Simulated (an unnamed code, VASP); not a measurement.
## Se (Selenium) in two plane-wave programs

Wanted: the spread between two codes on one cell, functional and k mesh.

Method: plane waves, with VASP 6.6.1 beside it; band structure at LDA, band structure at PBEsol and band structure at PBE, spin-orbit coupling, in the unnamed code.

## 1. The structure

Symmetry: P3_121, No. 152, trigonal system. The conventional cell has a = 4.366 Å, b = 4.366 Å, c = 4.954 Å, α = 90.00°, β = 90.00°, γ = 120.00°. Se has 2 Se at 2.37 Å nearest.

As a file:

```xyz
3
Lattice="4.3662 0.0000 0.0000 -2.1831 3.7812 0.0000 0.0000 0.0000 4.9536" Properties=species:S:1:pos:R:3 pbc="T T T"
Se    0.9841    0.0000    1.6512
Se   -0.4921    0.8523    3.3024
Se    1.6910    2.9289    0.0000
```

## 2. VASP: band structure, LDA

The same path points are solved in both programs, so levels can be compared one by one.

Lines of VASP's logs that name or quote its potential files are left out.

File INCAR:

```
SYSTEM = Se
PREC = Accurate
ENCUT = 400
EDIFF = 1E-06
NELM = 100
ISMEAR = 0
SIGMA = 0.02
LREAL = .FALSE.
ALGO = Normal
GGA = CA
NBANDS = 22
LORBIT = 11
LWAVE = .FALSE.
LCHARG = .FALSE.
KPAR = 4
```

File POSCAR:

```
Se
1.0
    4.3662000000      0.0000000000      0.0000000000
   -2.1831000000      3.7812401180      0.0000000000
    0.0000000000      0.0000000000      4.9536000000
Se
3
Direct
    0.2254000000      0.0000000000      0.3333333333
    0.0000000000      0.2254000000      0.6666666667
    0.7746000000      0.7746000000      0.0000000000
```

File KPOINTS:

```
Automatic mesh
0
Gamma
4 4 3
0 0 0
```

File KPOINTS_OPT:

```
Line mode
16
Line-mode
Reciprocal
  0.00000000   0.00000000   0.00000000 GAMMA
  0.50000000   0.00000000   0.00000000 M

  0.50000000   0.00000000   0.00000000 M
  0.33333333   0.33333333   0.00000000 K

  0.33333333   0.33333333   0.00000000 K
  0.00000000   0.00000000   0.00000000 GAMMA

  0.00000000   0.00000000   0.00000000 GAMMA
  0.00000000   0.00000000   0.50000000 A

  0.00000000   0.00000000   0.50000000 A
  0.50000000   0.00000000   0.50000000 L

  0.50000000   0.00000000   0.50000000 L
  0.33333333   0.33333333   0.50000000 H

  0.33333333   0.33333333   0.50000000 H
  0.00000000   0.00000000   0.50000000 A

  0.50000000   0.00000000   0.50000000 L
  0.50000000   0.00000000   0.00000000 M

  0.33333333   0.33333333   0.00000000 K
  0.33333333   0.33333333   0.50000000 H
```

Potentials, in the order of the species: Se (PBE family, release 64).

The run is started by

```
> mpirun -np 4 vasp_std
```

Numbers of over 12 decimals in the logs are rounded to 6 here.

The log of the run:

```text
[banner, memory and clock lines left out]
running    4 mpi-ranks, on    1 nodes
 distrk:  each k-point on    1 cores,    4 groups
 distr:  one band on    1 cores,    1 groups

 POSCAR found type information on POSCAR Se
 POSCAR found :  1 types and       3 ions
|                                                                             |
|               ----> ADVICE to this user running VASP <----                  |
|                                                                             |
|     You enforced a specific xc type in the INCAR file but a different       |
|     [... a line on the potential file left out ...]
|     I HOPE YOU KNOW WHAT YOU ARE DOING!                                     |
|                                                                             |

 LDA part: xc-table for (Slater(with rela. corr.)+CA(PZ))
 , standard interpolation
 POSCAR, INCAR and KPOINTS ok, starting setup
 FFT: planning ... GRIDC
 FFT: planning ... GRID_SOFT
 FFT: planning ... GRID
 WAVECAR not read
 entering main loop
       N       E                     dE             d eps       ncg     rms          rms(c)
DAV:   1     0.658069835879E+02    0.65807E+02   -0.56474E+03   396   0.537E+02
DAV:   2    -0.803758605963E+01   -0.73845E+02   -0.70090E+02   520   0.121E+02
DAV:   3    -0.124707029193E+02   -0.44331E+01   -0.43986E+01   480   0.298E+01
DAV:   4    -0.124986406098E+02   -0.27938E-01   -0.27934E-01   450   0.284E+00
DAV:   5    -0.124987798043E+02   -0.13919E-03   -0.13919E-03   494   0.201E-01    0.689E+00
DAV:   6    -0.124061127584E+02    0.92667E-01   -0.33472E-02   468   0.872E-01    0.421E+00
DAV:   7    -0.123708119467E+02    0.35301E-01   -0.70227E-02   468   0.119E+00    0.214E-01
DAV:   8    -0.123699420727E+02    0.86987E-03   -0.73281E-03   432   0.411E-01    0.860E-02
DAV:   9    -0.123699621974E+02   -0.20125E-04   -0.23998E-04   486   0.733E-02    0.292E-02
DAV:  10    -0.123699635483E+02   -0.13509E-05   -0.15172E-05   468   0.187E-02    0.540E-03
DAV:  11    -0.123699637980E+02   -0.24974E-06   -0.16628E-06   428   0.618E-03
   1 F= -.12369964E+02 E0= -.12369964E+02  d E =-.134442E-16
 Start KPOINTS_OPT (optional k-point list driver)
k-point batch [1-9\144]
       N       E                     dE             ncg
DAV:   1     0.108072809959E+03   -0.55996E+03      396
DAV:   2    -0.567608327040E+03   -0.67568E+03      510
DAV:   3    -0.615005806666E+03   -0.47397E+02      468
DAV:   4    -0.615319840795E+03   -0.31403E+00      438
DAV:   5    -0.615321147068E+03   -0.13063E-02      492
DAV:   6    -0.615321158675E+03   -0.11606E-04      438
DAV:   7    -0.615321158807E+03   -0.13251E-06      418
[...]
k-point batch [136-144\144]
       N       E                     dE             ncg
DAV:   1     0.598635094859E+02   -0.46196E+04      396
DAV:   2    -0.602237655074E+03   -0.66210E+03      538
DAV:   3    -0.640160748489E+03   -0.37923E+02      504
DAV:   4    -0.640404855577E+03   -0.24411E+00      498
DAV:   5    -0.640406189150E+03   -0.13336E-02      498
DAV:   6    -0.640406202034E+03   -0.12884E-04      508
DAV:   7    -0.640406202174E+03   -0.14021E-06      426
```

Hardware: 4 MPI ranks of Intel Xeon 6975P-C (Granite Rapids), shared host.

OUTCAR, selected parts (step 2):

```text
ion  position               nearest neighbor table
   1  0.225  0.000  0.333-   3 2.37   2 2.37
   2  0.000  0.225  0.667-   3 2.37   1 2.37
   3  0.775  0.775  0.000-   2 2.37   1 2.37

  LATTYP: Found a hexagonal cell.
 ALAT       =     4.3662000000
 C/A-ratio  =     1.1345334616

 Subroutine GETGRP returns: Found  6 space group operations
 (whereof  2 operations were pure point group operations)

The static configuration has the point symmetry C_2 .
 The point group associated with its full space group is D_3 .

 Found      9 irreducible k-points:

   k-points           NKPTS =      9   k-points in BZ     NKDIM =      9   number of bands    NBANDS=     22

   dimension x,y,z NGX =    28 NGY =   28 NGZ =   32
   dimension x,y,z NGXF=    56 NGYF=   56 NGZF=   64

   ENCUT  =  400.0 eV  29.40 Ry    5.42 a.u.   7.12  7.12  8.08*2*pi/ulx,y,z

   NELECT =      18.0000    total number of electrons

 k-points in reciprocal lattice and weights: Automatic mesh
   0.00000000  0.00000000  0.00000000       0.021
   0.25000000  0.00000000  0.00000000       0.125
   0.50000000  0.00000000  0.00000000       0.062
   0.25000000  0.25000000  0.00000000       0.125
   0.00000000  0.00000000  0.33333333       0.042
   0.25000000  0.00000000  0.33333333       0.125
   0.00000000  0.25000000  0.33333333       0.125
   0.50000000  0.00000000  0.33333333       0.125
   0.25000000  0.25000000  0.33333333       0.250

 average (electrostatic) potential at core
       1 -56.0288       2 -56.0288       3 -56.0288

 E-fermi :   2.2276

 k-point     1 :       0.0000    0.0000    0.0000
  band No.  band energies     occupation
    ...
      5      -1.4365      2.00000
      6      -1.3812      2.00000
      7       0.3625      2.00000
      8       0.3625      2.00000
      9       2.0184      2.00000
     10       4.2183      0.00000
     11       4.2183      0.00000
     12       4.5068      0.00000
     13       8.3016      0.00000
     14       8.7134      0.00000
    ...

 k-point     2 :       0.2500    0.0000    0.0000
  band No.  band energies     occupation
    ...
      5      -1.9777      2.00000
      6      -1.2081      2.00000
      7       0.3572      2.00000
      8       0.7618      2.00000
      9       1.6200      2.00000
     10       4.2047      0.00000
     11       4.3216      0.00000
     12       5.1514      0.00000
     13       8.1807      0.00000
     14       8.4690      0.00000
    ...

 k-point     3 :       0.5000    0.0000    0.0000
  band No.  band energies     occupation
    ...
      5      -2.3303      2.00000
      6      -1.0578      2.00000
      7      -0.5289      2.00000
      8       0.6224      2.00000
      9       1.4133      2.00000
     10       4.2513      0.00000
     11       4.6594      0.00000
     12       6.4828      0.00000
     13       7.4967      0.00000
     14       9.8641      0.00000
    ...

  Total       -0.6877124     -0.6877124     -0.0184902     -0.0000000      0.0000000      0.0000000
  in kB      -13.4728244    -13.4728244     -0.3622376     -0.0000000      0.0000000      0.0000000
  external PRESSURE =      -9.1026288 kB  Pullay stress =       0.0000000 kB

  energy-cutoff  :      400.00
  volume of cell :       81.78
      direct lattice vectors                 reciprocal lattice vectors
     4.366200000  0.000000000  0.000000000     0.229032110  0.132231751  0.000000000
    -2.183100000  3.781240118  0.000000000     0.000000000  0.264463501  0.000000000
     0.000000000  0.000000000  4.953600000     0.000000000  0.000000000  0.201873385

 POSITION                                       TOTAL-FORCE (eV/Angst)
 -----------------------------------------------------------------------------------
      0.98414      0.00000      1.65120         0.284472     -0.000000     -0.000000
     -0.49207      0.85229      3.30240        -0.142236      0.246360      0.000000
      1.69103      2.92895      0.00000        -0.142236     -0.246360      0.000000
 -----------------------------------------------------------------------------------
    total drift:                               -0.000000     -0.000001      0.000000

  FREE ENERGIE OF THE ION-ELECTRON SYSTEM (eV)
  ---------------------------------------------------
  free  energy   TOTEN  =       -12.3699637980 eV

  energy  without entropy=      -12.3699637980  energy(sigma->0) =      -12.36996380

 total charge
# of ion       s       p       d       tot
------------------------------------------
    1        1.518   2.167   0.058   3.744
    2        1.518   2.167   0.058   3.744
    3        1.518   2.167   0.058   3.744
--------------------------------------------------
tot          4.555   6.502   0.174  11.231

[... 3 further parts left out ...]
```

Spin-orbit coupling is off here; it would split degenerate levels.

## 3. The unnamed code: band structure, LDA

The unnamed code runs on its default PAW (the set named soft_2) files.

The same cell, functional (in two slightly different forms), mesh and smearing now go to the unnamed code, which takes its cutoff from its data sets.

File input.yaml:

```yaml
crystal:
  lattice:
    - [4.3662, 0.0, 0.0]
    - [-2.1831, 3.781240118, 0.0]
    - [0.0, 0.0, 4.9536]
  atoms:
    - { symbol: Se, position: [0.2254, 0.0, 0.3333333333] }
    - { symbol: Se, position: [0.0, 0.2254, 0.6666666667] }
    - { symbol: Se, position: [0.7746, 0.7746, 0.0] }
hamiltonian:
  xc: lda
  pseudopotentials: { kind: paw }
kpoints:
  mp_grid: { grid: [4, 4, 3] }
  band_path:
    path:
      - [0.0, 0.0, 0.0]
      - [0.13333, 0.0, 0.0]
      - [0.3, 0.0, 0.0]
      - [0.46667, 0.0, 0.0]
      - [0.46667, 0.06667, 0.0]
      - [0.41111, 0.17778, 0.0]
      - [0.35556, 0.28889, 0.0]
      - [0.28889, 0.28889, 0.0]
      - [0.17778, 0.17778, 0.0]
      - [0.06667, 0.06667, 0.0]
      - [0.0, 0.0, 0.03333]
      - [0.0, 0.0, 0.2]
      - [0.0, 0.0, 0.36667]
      - [0.0, 0.0, 0.5]
      - [0.16667, 0.0, 0.5]
      - [0.3, 0.0, 0.5]
      - [0.46667, 0.0, 0.5]
      - [0.5, 0.0, 0.5]
      - [0.46667, 0.06667, 0.5]
      - [0.41111, 0.17778, 0.5]
      - [0.35556, 0.28889, 0.5]
      - [0.33333, 0.33333, 0.5]
      - [0.28889, 0.28889, 0.5]
      - [0.17778, 0.17778, 0.5]
      - [0.06667, 0.06667, 0.5]
      - [0.5, 0.0, 0.46667]
      - [0.5, 0.0, 0.3]
      - [0.5, 0.0, 0.13333]
      - [0.33333, 0.33333, 0.0]
      - [0.33333, 0.33333, 0.16667]
      - [0.33333, 0.33333, 0.33333]
      - [0.33333, 0.33333, 0.5]
    npoints: 1
scf:
  occupations: { method: gaussian, width: 0.02 }
  n_extra_bands: 7
output:
  forces: true
  stress: true
  eigenvalues: true
```

The run is started by

```
> dft run input.yaml --threads 2 --pin off --max-ram 4608MiB --backend cpu --events-out ev --progress --plain --runs-dir out
```

The log of the run:

```text
scf.n_extra_bands = 7 over 24 filled bands (N_el = 48.0): the run solves 31 bands
Engine: dft, x86_64-unknown-linux-gnu
Pseudopotentials: kind: paw
Pseudopotential: Se, paw, valence charge 16, recommended cutoff 420 eV (normal), Se.paw
Functional definition: SPW92
  exchange = slater_x
  correlation = pw_c
Crystal: 3 atoms, lattice volume = 81.782 Å³
Basis set: ecut = 420 eV, 1583 PW (Γ)
Bands: 31, of which v1, the nominal top of the filled ones, is band 24 counted from 1 (23 counted from 0)
Symmetry: 6 space group operations
Space group: P3121 (ITA 152), of the structure as read, at distance tolerance 4.3e-5 Å
k-points: 9 of 48 (time reversal used)
Non-local potential: Se, projectors of the file, l = 0: 2, l = 1: 2, l = 2: 3, l = 3: 1
PAW form: soft (Blöchl's): semilocal exchange-correlation on the pseudo side does not see the compensation charge
PAW frozen core: Se, regenerated for the run's functional, and the local potential with it (the file was generated under x = pbe(κ = 0.804, μ = 0.219515), c = pbe(β = 0.066725))
PAW one-centre angular grid: Se, 590 points (default); XC on 64 Gauss nodes
Initial density: superposition of atomic densities (neutral atoms: chi_scale 0, normalization atom), corrected by the library's trained network
Initial wavefunctions: pseudopotential atomic-orbital guess
Functional: x = slater, c = lda
SCF iter   1: F=—  HF=-16149.629651 eV  |F-HF|=—  |Δ(HF+E_count)|=         —  Δρ=4.92e-3  dr2=8.67e-3  ethr=1.77e-3  ⟨swp⟩=6.1  Hψ=1272  notcnv=0
preconditioner: auto → Resta (q_TF=auto, 2.496 Å⁻¹)  ε∞=3.2  [insulator: Δε(μ)=1.461 eV  Ē_g=11.644 eV  σ=0.020 eV  W_gap=1.00  n_scr=20 (ndim 8)  ℏωp=17.4 eV  f_vac=0.095  D(μ)=0.00/eV (n_scr^D=0)  ε∞_Penn≈3.2]
SCF iter   2: F=—  HF=-16149.627627 eV  |F-HF|=—  |Δ(HF+E_count)|=   2.02e-3  Δρ=2.64e-3  dr2=2.61e-3  ethr=1.81e-5  ⟨swp⟩=2.0  Hψ=390  notcnv=0  defer=16
SCF iter   3: F=—  HF=-16149.627239 eV  |F-HF|=—  |Δ(HF+E_count)|=   3.89e-4  Δρ=2.41e-4  dr2=5.95e-5  ethr=5.44e-6  ⟨swp⟩=2.1  Hψ=384  notcnv=0  defer=16
SCF iter   4: F=—  HF=-16149.627243 eV  |F-HF|=—  |Δ(HF+E_count)|=   4.09e-6  Δρ=7.78e-5  dr2=6.25e-6  ethr=1.24e-7  ⟨swp⟩=2.0  Hψ=474  notcnv=0  defer=16
SCF iter   5: F=—  HF=-16149.627240 eV  |F-HF|=—  |Δ(HF+E_count)|=   2.82e-6  Δρ=2.12e-5  dr2=4.23e-7  ethr=1.30e-8  ⟨swp⟩=2.0  Hψ=474  notcnv=0  defer=16
SCF iter   6: F=-16149.627240 eV  HF=-16149.627240 eV  |F-HF|=4.57e-8  |Δ(HF+E_count)|=   1.07e-7  Δρ=1.02e-5  dr2=9.26e-8  ethr=2.08e-10  ⟨swp⟩=8.2  Hψ=1359  notcnv=0
SCF 1 converged in 6 iterations: F = -16149.627240 eV  dr2 = 9.26e-8
  greatest PAW one-centre occupation: 1.000 electrons in one spin orbital (limit 2), on the Se atom at site 1 (counted from 0), in its partial waves of l = 2
NSCF: frozen V_eff on 32 k-points
SCF converged after 6 iterations
Free energy (F): -16149.627240 eV
Harris-Foulkes:  -16149.627240 eV  (|F-HF|=4.57e-8)
Internal energy: -16149.627240 eV  (E = F + TS)
E sigma→0 (E₀):  -16149.627240 eV
Fermi energy:    7.024243 eV
--- Per-component energies (eV) ---
  E_band       = -1245.730291
  E_kinetic    = 353.255886
  E_local      = -7766.551831  (includes V_loc(G=0)·N_el)
  E_nonlocal   = -1763.451202
  E_hartree    = 3793.868872
  E_xc         = -308.872486
  E_vxc        = -292.913853  (∫ρ·V_xc dr)
  E_paw        = -5482.952054  (= ΣΔE_a)
  E_vpaw       = 636.173897  (= ΣTr[D̂ρ^β])
  E_aug_tail   = -0.001858  (compensation charges beyond the density's cutoff)
  E_ewald      = -4981.574654
  E_core_change = 6.652087  (= ΣΔE_core)
  E_smearing   = -0.000000  (= −TS)
  E_closure    = 0.000000  (closes the sum)
  Σ components = -16149.627240   (vs F -16149.627240, Δ=0.00e0)
--- Forces (eV/Å), atoms counted from 1 ---
  atom   1  Se     0.19294824    -0.00000000     0.00000000
  atom   2  Se    -0.09647412     0.16709808    -0.00000000
  atom   3  Se    -0.09647412    -0.16709808     0.00000000
  max |Σ_I F_I| component: 9.71e-17 eV/Å
--- Stress (GPa, compression-positive) ---
       -1.617678       0.000000      -0.000000
        0.000000      -1.617678       0.000000
       -0.000000       0.000000      -0.549480
  P = ⅓ Tr σ = -1.2616 GPa (-12.616 kbar)
--- Band table (eV; the first three rows and the last of 9) ---
  k-point 0: bands = [... 20 lower, 2.8111, 4.5585, 4.5585, 6.2027, 8.3978, 8.3978, 8.6861, 12.4738, ... 3 higher]
  k-point 1: bands = [... 20 lower, 3.1633, 4.7468, 5.2567, 5.5033, 7.7566, 7.9275, 7.9725, 12.9834, ... 3 higher]
  k-point 2: bands = [... 20 lower, 2.9777, 4.5487, 4.9479, 5.8072, 8.3851, 8.4986, 9.3248, 12.3903, ... 3 higher]
  k-point 8: bands = [... 20 lower, 2.5191, 4.5999, 5.5073, 6.2914, 8.1985, 9.1190, 9.7050, 12.7619, ... 3 higher]
```

Elapsed: 1.6 s, on 2 threads of AMD EPYC 9R14 (Zen 4), shared host; peak memory 0.38 GiB.

The column dr2 measures how far the density is from self-consistency, as an energy; F and HF (Harris–Foulkes) agree once it is small.

## 4. Comparison

Known differences besides the PAW data sets themselves: the two LDA forms differ slightly; the data sets hold 48 valence electrons in the unnamed code (default PAW (the set named soft_2) files) and 18 in VASP; the cutoff is 420 eV in the unnamed code and 400 eV in VASP; the unnamed code makes its cores anew for this functional, VASP keeps those of its PBE data sets. Total energies have different zeros and are not compared.

Both answers:

```tsv
quantity	unnamed code	VASP	difference
pressure (GPa)	-1.26	-0.91	-0.35
gap over the path points (eV)	0.923	0.913	+0.010
```

Forces (eV/Å; atoms numbered as in POSCAR):

```tsv
atom	unnamed code x, y, z	VASP x, y, z
Se1	0.193, 0.000, 0.000	0.284, 0.000, 0.000
Se2	-0.096, 0.167, 0.000	-0.142, 0.246, 0.000
Se3	-0.096, -0.167, 0.000	-0.142, -0.246, 0.000
```

Levels at points of the path, from each program's valence-band top (eV; 4 filled, then empty):

```tsv
k (reciprocal lattice)	unnamed code	VASP
0.000 0.000 0.000	-3.79 -2.04 -2.04 -0.40 1.80 1.80 2.09	-3.81 -2.06 -2.06 -0.41 1.79 1.79 2.08
0.133 0.000 0.000	-3.60 -2.01 -1.73 -0.53 1.69 1.79 2.27	-3.61 -2.03 -1.74 -0.54 1.68 1.78 2.26
0.300 0.000 0.000	-3.63 -2.19 -1.71 -0.87 1.82 2.01 3.04	-3.65 -2.21 -1.73 -0.88 1.81 2.00 3.04
0.467 0.000 0.000	-3.49 -2.90 -1.79 -1.00 1.83 2.23 4.01	-3.50 -2.91 -1.80 -1.01 1.83 2.23 4.02
0.467 0.067 0.000	-3.43 -2.94 -1.85 -1.08 1.90 2.35 4.01	-3.44 -2.95 -1.86 -1.09 1.89 2.35 4.02
0.411 0.178 0.000	-3.22 -2.91 -2.17 -1.40 2.29 2.84 3.81	-3.23 -2.93 -2.18 -1.42 2.29 2.84 3.82
0.356 0.289 0.000	-2.93 -2.88 -2.61 -1.63 2.83 3.08 3.66	-2.94 -2.90 -2.61 -1.65 2.83 3.08 3.67
0.289 0.289 0.000	-3.10 -2.75 -2.49 -1.58 2.69 3.08 3.59	-3.11 -2.77 -2.50 -1.60 2.69 3.07 3.60
0.178 0.178 0.000	-3.44 -2.24 -1.76 -1.09 2.06 2.25 2.88	-3.45 -2.26 -1.77 -1.10 2.05 2.25 2.88
0.067 0.067 0.000	-3.59 -2.03 -1.77 -0.49 1.69 1.79 2.22	-3.60 -2.05 -1.79 -0.51 1.69 1.79 2.22
```

The forces differ by 53 meV/Å r.m.s., which is 32.2 % of the r.m.s. force of 0.16 eV/Å (both taken over all components). Among the levels compared (up to four filled and three empty ones at each point), filled levels agree within 24 meV and empty ones within 15 meV.

## 5. Further runs

The difference is large enough to ask for its cause, so further runs change the set-up of one program at a time, as the table lists.

```tsv
run	r.m.s. force difference (meV/Å)
as above	53
cores kept as stored, as VASP does, whose cores stay as stored	45
The unnamed code's larger PAW set (cutoff 580 eV)	54
norm-conserving potentials (cutoff 1170 eV)	39
```

Wall times of the further runs, in the table's order: the unnamed code 1.5 s, the unnamed code 2.6 s and the unnamed code 4.9 s, on 2 threads of AMD EPYC 9R14 (Zen 4), shared host.

## 6. The unnamed code: band structure, PBEsol

Levels along a path test the potential and the projectors away from the mesh points.

input.yaml, as its differences from that of step 3:

```diff
@@ -10,3 +10,3 @@
 hamiltonian:
-  xc: lda
+  xc: pbesol
   pseudopotentials: { kind: paw }
```

The log of the run:

```text
[...]
Crystal: 3 atoms, lattice volume = 81.782 Å³
Basis set: ecut = 420 eV, 1583 PW (Γ), exchange–correlation on 60×60×72 points (8 copies of the dense FFT grid, shifted against one another)
Bands: 31, of which v1, the nominal top of the filled ones, is band 24 counted from 1 (23 counted from 0)
Symmetry: 6 space group operations
[...]
k-points: 9 of 48 (time reversal used)
[...]
k-point 0: bands = [... 20 lower, 2.9875, 4.7165, 4.7165, 6.3699, 8.6189, 8.6189, 8.8932, 12.7382, ... 3 higher]
  k-point 1: bands = [... 20 lower, 3.3350, 4.9129, 5.4189, 5.6730, 7.9823, 8.1332, 8.1925, 13.1514, ... 3 higher]
  k-point 2: bands = [... 20 lower, 3.1530, 4.7138, 5.1147, 5.9752, 8.6050, 8.7236, 9.5354, 12.5933, ... 3 higher]
  k-point 8: bands = [... 20 lower, 2.6924, 4.7776, 5.6811, 6.4664, 8.4171, 9.3322, 9.9165, 12.9685, ... 3 higher]
[key lines of the parts left out:]
SCF converged after 6 iterations
Free energy (F): -16272.550997 eV
Fermi energy:    7.224567 eV
P = ⅓ Tr σ = 0.1871 GPa (1.871 kbar)
```

Elapsed: 1.6 s, on 2 threads; peak memory 0.39 GiB.

(Part 1 of 2 ends here.)

[Lines on the potential files, build, host, timing and source positions are cut from VASP's logs without a mark.]

[Logs are printed without paths, hosts, clocks, repeated set-up lines and the standing remarks that a program may print on its own settings, such as how far it seeks lower states.]

[Hosts, paths, dates, database ids (printed as entryN), source tags and the programs' standing remarks are cut or masked in the printed files.]
